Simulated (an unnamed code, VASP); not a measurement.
# MnS (Browneite): VASP beside the unnamed code, part 2 of 2

One calculation is typed for both programs; each brings its own data sets and cutoff. How far apart do they land? The cell is taken from a series of VASP runs on this material, whose earlier steps may have relaxed, scaled or displaced it; both programs get it as it stands.

VASP 6.6.1 and the unnamed code.

So far: The starting structure; VASP: relaxation of cell and atoms, PBE.

## (3) the unnamed code: relaxation of cell and atoms, PBE

Level of this step: the unnamed code beside VASP: Kohn-Sham DFT, plane waves, PBE (unnamed code).

The unnamed code runs on its default PAW (the set named soft_2) files.

The same cell, functional, mesh and smearing now go to the unnamed code, which takes its cutoff from its data sets.

The input, input.yaml:

```yaml
crystal:
  lattice:
    - [0.0, 2.7943229807, 2.7943229807]
    - [2.7943229807, 0.0, 2.7943229807]
    - [5.4248619972, 5.4248619972, 0.1637839644]
  atoms:
    - { symbol: Mn, position: [0.9999335089, 0.9999335089, 9.97366e-05], spin: 4.0 }
    - { symbol: Mn, position: [0.9999335089, 0.9999335089, 0.5000997366], spin: -4.0 }
    - { symbol: S, position: [0.7500664911, 0.7500664911, 0.3749002634] }
    - { symbol: S, position: [0.7500664911, 0.7500664911, 0.8749002634] }
hamiltonian:
  xc: pbe
  pseudopotentials: { kind: paw }
magnetization:
  spin_polarized: true
kpoints:
  mp_grid: { grid: [6, 6, 6] }
scf:
  occupations: { method: gaussian, width: 0.03 }
relax:
  f_tol: 0.01
  max_steps: 60
  cell: { stress_tol: 0.05 }
output:
  forces: true
  stress: true
```

Run with:

```
> dft run input.yaml --threads 4 --pin off --max-ram 9216MiB --backend cpu --events-out ev --progress --plain --runs-dir out
```

Numbers of over 12 decimals in the logs are rounded to 6 here.

The program printed:

```text
Engine: dft, aarch64-unknown-linux-gnu
Pseudopotentials: kind: paw
Pseudopotential: Mn, paw, valence charge 15, recommended cutoff 420 eV (normal), Mn.paw
Pseudopotential: S, paw, valence charge 6, recommended cutoff 420 eV (normal), S.paw
Functional definition: PBE
  parameter kappa = 0.804
  parameter beta = 0.066725
  exchange = pbe_x(kappa = kappa, mu = beta*pi^2/3)
  correlation = pbe_c(beta = beta)
Crystal: 4 atoms, lattice volume = 83.438 Å³
Basis set: ecut = 420 eV, 1665 PW (Γ), exchange–correlation on 54×54×108 points (8 copies of the dense FFT grid, shifted against one another)
Bands: 30, of which v1, the nominal top of the filled ones, is band 21 counted from 1 (20 counted from 0)
Symmetry: 6 space group operations
Space group: R3m (ITA 160), of the structure as read, at distance tolerance 4.4e-5 Å
Magnetic group: BNS 160.68 (UNI 1298), of the structure as read, at distance tolerance 4.4e-5 Å
k-points: 32 of 216 (time reversal used)
Non-local potential: Mn, projectors of the file, l = 0: 3, l = 1: 2, l = 2: 3, l = 3: 1
Non-local potential: S, projectors of the file, l = 0: 2, l = 1: 2, l = 2: 2
PAW form: soft (Blöchl's): semilocal exchange-correlation on the pseudo side does not see the compensation charge
PAW one-centre angular grid: Mn, 590 points (default); XC on 64 Gauss nodes
PAW one-centre angular grid: S, 110 points (default); XC on 64 Gauss nodes
Initial density: superposition of atomic densities (chi_scale 0.1, normalization cell, long waves kept (reshape's long-wave potential 0.00 eV rms))
Starting moments: Σ|m| = 8 μB on 2 of 4 sites
Starting magnetic order: antiferromagnet; a translation exchanges its spin sublattices: spin-degenerate at every k-point
Initial wavefunctions: pseudopotential atomic-orbital guess
Functional: x = pbe(κ = 0.804, μ = 0.219515), c = pbe(β = 0.066725)
SCF iter   1: F=—  HF=-9603.432530 eV  |F-HF|=—  |Δ(HF+E_count)|=         —  Δρ=5.02e-2 (↑5.02e-2 ↓5.02e-2)  dr2=4.76e0  dr2_m=7.75e-1  M=0.000 μB ∫|m|=8.675 μB  β_m=0.30  ethr=3.10e-3  ⟨swp⟩=5.0  Hψ=3757  notcnv=0
Mixer restart at iter 1: flushing history
preconditioner: auto → Resta (q_TF=auto, 2.433 Å⁻¹)  ε∞=8.3  [insulator: Δε(μ)=0.486 eV  Ē_g=7.684 eV  σ=0.030 eV  W_gap=1.00  n_scr=22 (ndim 8)  ℏωp=20.7 eV  f_vac=0.000  D(μ)=0.00/eV (n_scr^D=0)  ε∞_Penn≈8.3]
spin=Collinear: Resta preconditioning applied to the charge; magnetization (m = ρ↑ − ρ↓) channel mixes plain (no charge-response kernel on spin).
SCF iter   2: F=—  HF=-9603.829930 eV  |F-HF|=—  |Δ(HF+E_count)|=   3.97e-1  Δρ=2.49e-2 (↑2.49e-2 ↓2.49e-2)  dr2=1.20e0  dr2_m=2.47e-1  M=0.000 μB ∫|m|=8.730 μB  β_m=0.42  ethr=3.10e-3  ⟨swp⟩=3.7  Hψ=2082  notcnv=0  defer=116
SCF iter   3: F=—  HF=-9604.191020 eV  |F-HF|=—  |Δ(HF+E_count)|=   3.61e-1  Δρ=9.28e-3 (↑9.28e-3 ↓9.28e-3)  dr2=2.41e-1  dr2_m=2.92e-2  M=0.000 μB ∫|m|=8.801 μB  β_m=0.61  ethr=2.86e-3  ⟨swp⟩=2.1  Hψ=1294  notcnv=0  defer=116
SCF iter   4: F=—  HF=-9604.211148 eV  |F-HF|=—  |Δ(HF+E_count)|=         —  Δρ=3.35e-3 (↑3.35e-3 ↓3.35e-3)  dr2=2.46e-2  dr2_m=1.52e-3  M=0.000 μB ∫|m|=8.884 μB  β_m=0.61  ethr=5.74e-4  ⟨swp⟩=2.3  Hψ=1742  notcnv=0  defer=106
Mixer restart at iter 4: flushing history
SCF iter   5: F=—  HF=-9604.222040 eV  |F-HF|=—  |Δ(HF+E_count)|=   1.09e-2  Δρ=1.06e-3 (↑1.06e-3 ↓1.06e-3)  dr2=5.66e-3  dr2_m=1.02e-4  M=0.000 μB ∫|m|=8.897 μB  β_m=0.70  ethr=5.87e-5  ⟨swp⟩=2.5  Hψ=1568  notcnv=0  defer=106
SCF iter   6: F=—  HF=-9604.224841 eV  |F-HF|=—  |Δ(HF+E_count)|=   2.80e-3  Δρ=1.03e-3 (↑1.03e-3 ↓1.03e-3)  dr2=3.11e-3  dr2_m=4.10e-5  M=0.000 μB ∫|m|=8.902 μB  β_m=0.79  ethr=1.35e-5  ⟨swp⟩=3.0  Hψ=1684  notcnv=0  defer=106
SCF iter   7: F=—  HF=-9604.226638 eV  |F-HF|=—  |Δ(HF+E_count)|=   1.80e-3  Δρ=4.38e-4 (↑4.38e-4 ↓4.38e-4)  dr2=4.11e-4  dr2_m=2.71e-5  M=0.000 μB ∫|m|=8.908 μB  β_m=0.90  ethr=7.41e-6  ⟨swp⟩=2.7  Hψ=1742  notcnv=0  defer=106
SCF iter   8: F=—  HF=-9604.226793 eV  |F-HF|=—  |Δ(HF+E_count)|=   1.56e-4  Δρ=9.48e-5 (↑9.48e-5 ↓9.48e-5)  dr2=3.63e-5  dr2_m=1.11e-7  M=0.000 μB ∫|m|=8.907 μB  β_m=0.95  ethr=9.78e-7  ⟨swp⟩=2.0  Hψ=1473  notcnv=0  defer=106
SCF iter   9: F=—  HF=-9604.226839 eV  |F-HF|=—  |Δ(HF+E_count)|=   4.57e-5  Δρ=7.90e-6 (↑7.90e-6 ↓7.90e-6)  dr2=2.21e-7  dr2_m=2.78e-9  M=0.000 μB ∫|m|=8.907 μB  β_m=0.97  ethr=8.64e-8  ⟨swp⟩=2.0  Hψ=1340  notcnv=0  defer=106
SCF iter  10: F=—  HF=-9604.226840 eV  |F-HF|=—  |Δ(HF+E_count)|=   7.80e-7  Δρ=2.41e-6 (↑2.41e-6 ↓2.41e-6)  dr2=1.71e-8  dr2_m=1.16e-9  M=0.000 μB ∫|m|=8.907 μB  β_m=0.99  ethr=5.27e-10  ⟨swp⟩=2.0  Hψ=1376  notcnv=0  defer=106
SCF iter  11: F=-9604.226840 eV  HF=-9604.226840 eV  |F-HF|=1.29e-9  |Δ(HF+E_count)|=   3.09e-8  Δρ=7.49e-7 (↑7.49e-7 ↓7.49e-7)  dr2=1.56e-9  dr2_m=7.67e-11  M=0.000 μB ∫|m|=8.907 μB  ethr=4.06e-11  ⟨swp⟩=2.0  Hψ=2703  notcnv=0
SCF 1 converged in 11 iterations: F = -9604.226840 eV  dr2 = 1.56e-9
  greatest PAW one-centre occupation: 1.003 electrons in one spin orbital (limit 2), on the Mn atom at site 1 (counted from 0), in its partial waves of l = 1
relax step   1: F+E_penalty+E_count = -9604.22683989 eV  Δ(F+E_penalty+E_count) = +0.000e0 eV  max|allowed force component| = 4.440e-3 eV/Å  Δτ_max = 0.0000 Å  P = +0.034 GPa  Ω = 83.438 Å³  (11 SCF iters, dr2 threshold 1.00e-7 eV, accepted)
[...]
relax step   2: F+E_penalty+E_count = -9604.22686097 eV  Δ(F+E_penalty+E_count) = -2.108e-5 eV  max|allowed force component| = 1.853e-3 eV/Å  Δτ_max = 0.0003 Å  P = +0.011 GPa  Ω = 83.469 Å³  energy of the carried Pulay correction = -6.265e-6 eV  (5 SCF iters, dr2 threshold 1.66e-8 eV, accepted)
[...]
relax step   3: F+E_penalty+E_count = -9604.22686816 eV  Δ(F+E_penalty+E_count) = -7.196e-6 eV  max|allowed force component| = 1.858e-3 eV/Å  Δτ_max = 0.0000 Å  P = +0.011 GPa  Ω = 83.469 Å³  stress off target by 3.09e-2 GPa  SCF on the basis re-selected at this cell (its energy is not comparable with the rows above)  (6 SCF iters)
basis re-selected at this cell: Δ(F+E_penalty+E_count) = -7.196e-6 eV, ΔP = -0.000 GPa vs the last step (what re-selecting the basis moved, of the pressure what is left beyond the Pulay correction that the steps carried, after the strain that the cell walked since its last selection, with what the two solves' SCF thresholds leave and, on support functions, any second-order correction that the steps lacked; it is no m [...]
SCF converged after 6 iterations
Magnetization: 0.0000 μB (21.0000 up, 21.0000 down)
Absolute magnetization: 8.9091 μB (∫|ρ↑−ρ↓|, with the PAW one-centre terms)
Spin contamination: 4.5354 ħ² per cell (⟨S²⟩ above its minimum at these occupations)
Per-site moments (μB) at R_I (Å): [(3.838703, 0.953660), (-3.838703, 0.953660), (-0.042609, 0.953660), (0.042609, 0.953660)]
Free energy (F): -9604.226868 eV
Harris-Foulkes:  -9604.226868 eV  (|F-HF|=1.82e-12)
Internal energy: -9604.226868 eV  (E = F + TS)
E sigma→0 (E₀):  -9604.226868 eV
Fermi energy:    7.983370 eV
--- Per-component energies (eV) ---
  E_band       = -689.430100
  E_kinetic    = 814.292447
  E_local      = -5505.584095  (includes V_loc(G=0)·N_el)
  E_nonlocal   = 557.349884
  E_hartree    = 2263.838918
  E_xc         = -416.980504
  E_vxc        = -459.606462  (∫ρ·V_xc dr)
  E_paw        = -3811.816600  (= ΣΔE_a)
  E_vpaw       = -623.559780  (= ΣTr[D̂ρ^β])
  E_aug_tail   = -0.000016  (compensation charges beyond the density's cutoff)
  E_ewald      = -3505.326902
  E_smearing   = -0.000000  (= −TS)
  E_closure    = -0.000000  (closes the sum)
  Σ components = -9604.226868   (vs F -9604.226868, Δ=0.00e0)
--- Forces (eV/Å), atoms counted from 1 ---
  atom   1  Mn     0.00185758     0.00185758    -0.00185758
  atom   2  Mn     0.00185758     0.00185758    -0.00185758
  atom   3  S     -0.00185755    -0.00185755     0.00185755
  atom   4  S     -0.00185755    -0.00185755     0.00185755
  max |Σ_I F_I| component: 5.43e-8 eV/Å
--- Stress (GPa, compression-positive) ---
        0.010670      -0.020244       0.020244
       -0.020244       0.010670       0.020244
        0.020244       0.020244       0.010670
  P = ⅓ Tr σ = 0.0107 GPa (0.107 kbar)
--- Relaxed structure (2 steps of the walk, 2 accepted, 1 SCFs on fresh bases) ---
  F+E_penalty+E_count = -9604.22686816 eV   max|allowed force component| = 1.858e-3 eV/Å   (the final SCF, on the basis selected at the relaxed cell)
  cell:  # Å, volume = 83.4687 Å³
    - [-2.6159932184875723e-11, 2.795442, 2.795442]
    - [2.795442, -2.6159932510136374e-11, 2.795442]
    - [5.424049, 5.424049, 0.166834]
  atoms:
    - { symbol: Mn, position: [0.999964, 0.999964, 5.349525447428949e-5] }
    - { symbol: Mn, position: [0.999964, 0.999964, 0.500053] }
    - { symbol: S, position: [0.750036, 0.750036, 0.374947] }
    - { symbol: S, position: [0.750036, 0.750036, 0.874947] }
```

Run time: 5.9 s. Hardware: 4 threads of Arm Neoverse V2, shared host; peak memory 0.43 GiB.

## (4) Side by side

Known differences besides the potentials themselves: both relaxations stop at a tolerance, which leaves soft axes loose, and VASP keeps its plane-wave basis; the data sets hold 42 valence electrons in the unnamed code (default PAW (the set named soft_2) files) and 38 in VASP; the cutoff is 420 eV in the unnamed code and 450 eV in VASP; VASP leaves aspherical gradient terms in its spheres out (LASPH is not set), the unnamed code keeps them; the unnamed code adds a Pulay correction to the stress that steers its cell, VASP none; site moments are counted in spheres of each program's own size. Total energies have different zeros and are not compared.

The two programs side by side:

| quantity | unnamed code | VASP | difference |
| --- | --- | --- | --- |
| volume (Å³) | 83.47 | 83.25 | +0.27 % |
| edge a after relaxation, in the typed setting (Å) | 3.953 | 3.950 | +0.10 % |
| edge c after relaxation, in the typed setting (Å) | 7.673 | 7.666 | +0.08 % |
| moment on Mn1 (μB) | 3.84 | 4.06 | -0.22 |
| moment on Mn2 (μB) | -3.84 | -4.06 | +0.22 |

The walks stopped with 0.01 GPa left in the unnamed code and 0.00 GPa in VASP; each walk ends within a tolerance, so the volume difference is uncertain by about these residues over the bulk modulus, most in soft cells.

## (5) Summary of results

| Quantity | Value |
| --- | --- |
| difference in volume (relaxation of cell and atoms, PBE) | 0.27 % |

The difference in volume is 0.27 % (relaxation of cell and atoms, PBE), within the 1.2 % picked in this series as the mark of a large difference, as far as the stopping tolerances let one tell. How closely two codes agree says nothing of how well the functional describes the real material.

[Lines on the potential files, build, host, timing and source positions are cut from VASP's logs without a mark.]

[Logs are printed without paths, hosts, clocks, repeated set-up lines and the standing remarks that a program may print on its own settings, such as how far it seeks lower states.]

[Hosts, paths, dates, database ids (printed as entryN), source tags and the programs' standing remarks are cut or masked in the printed files.]
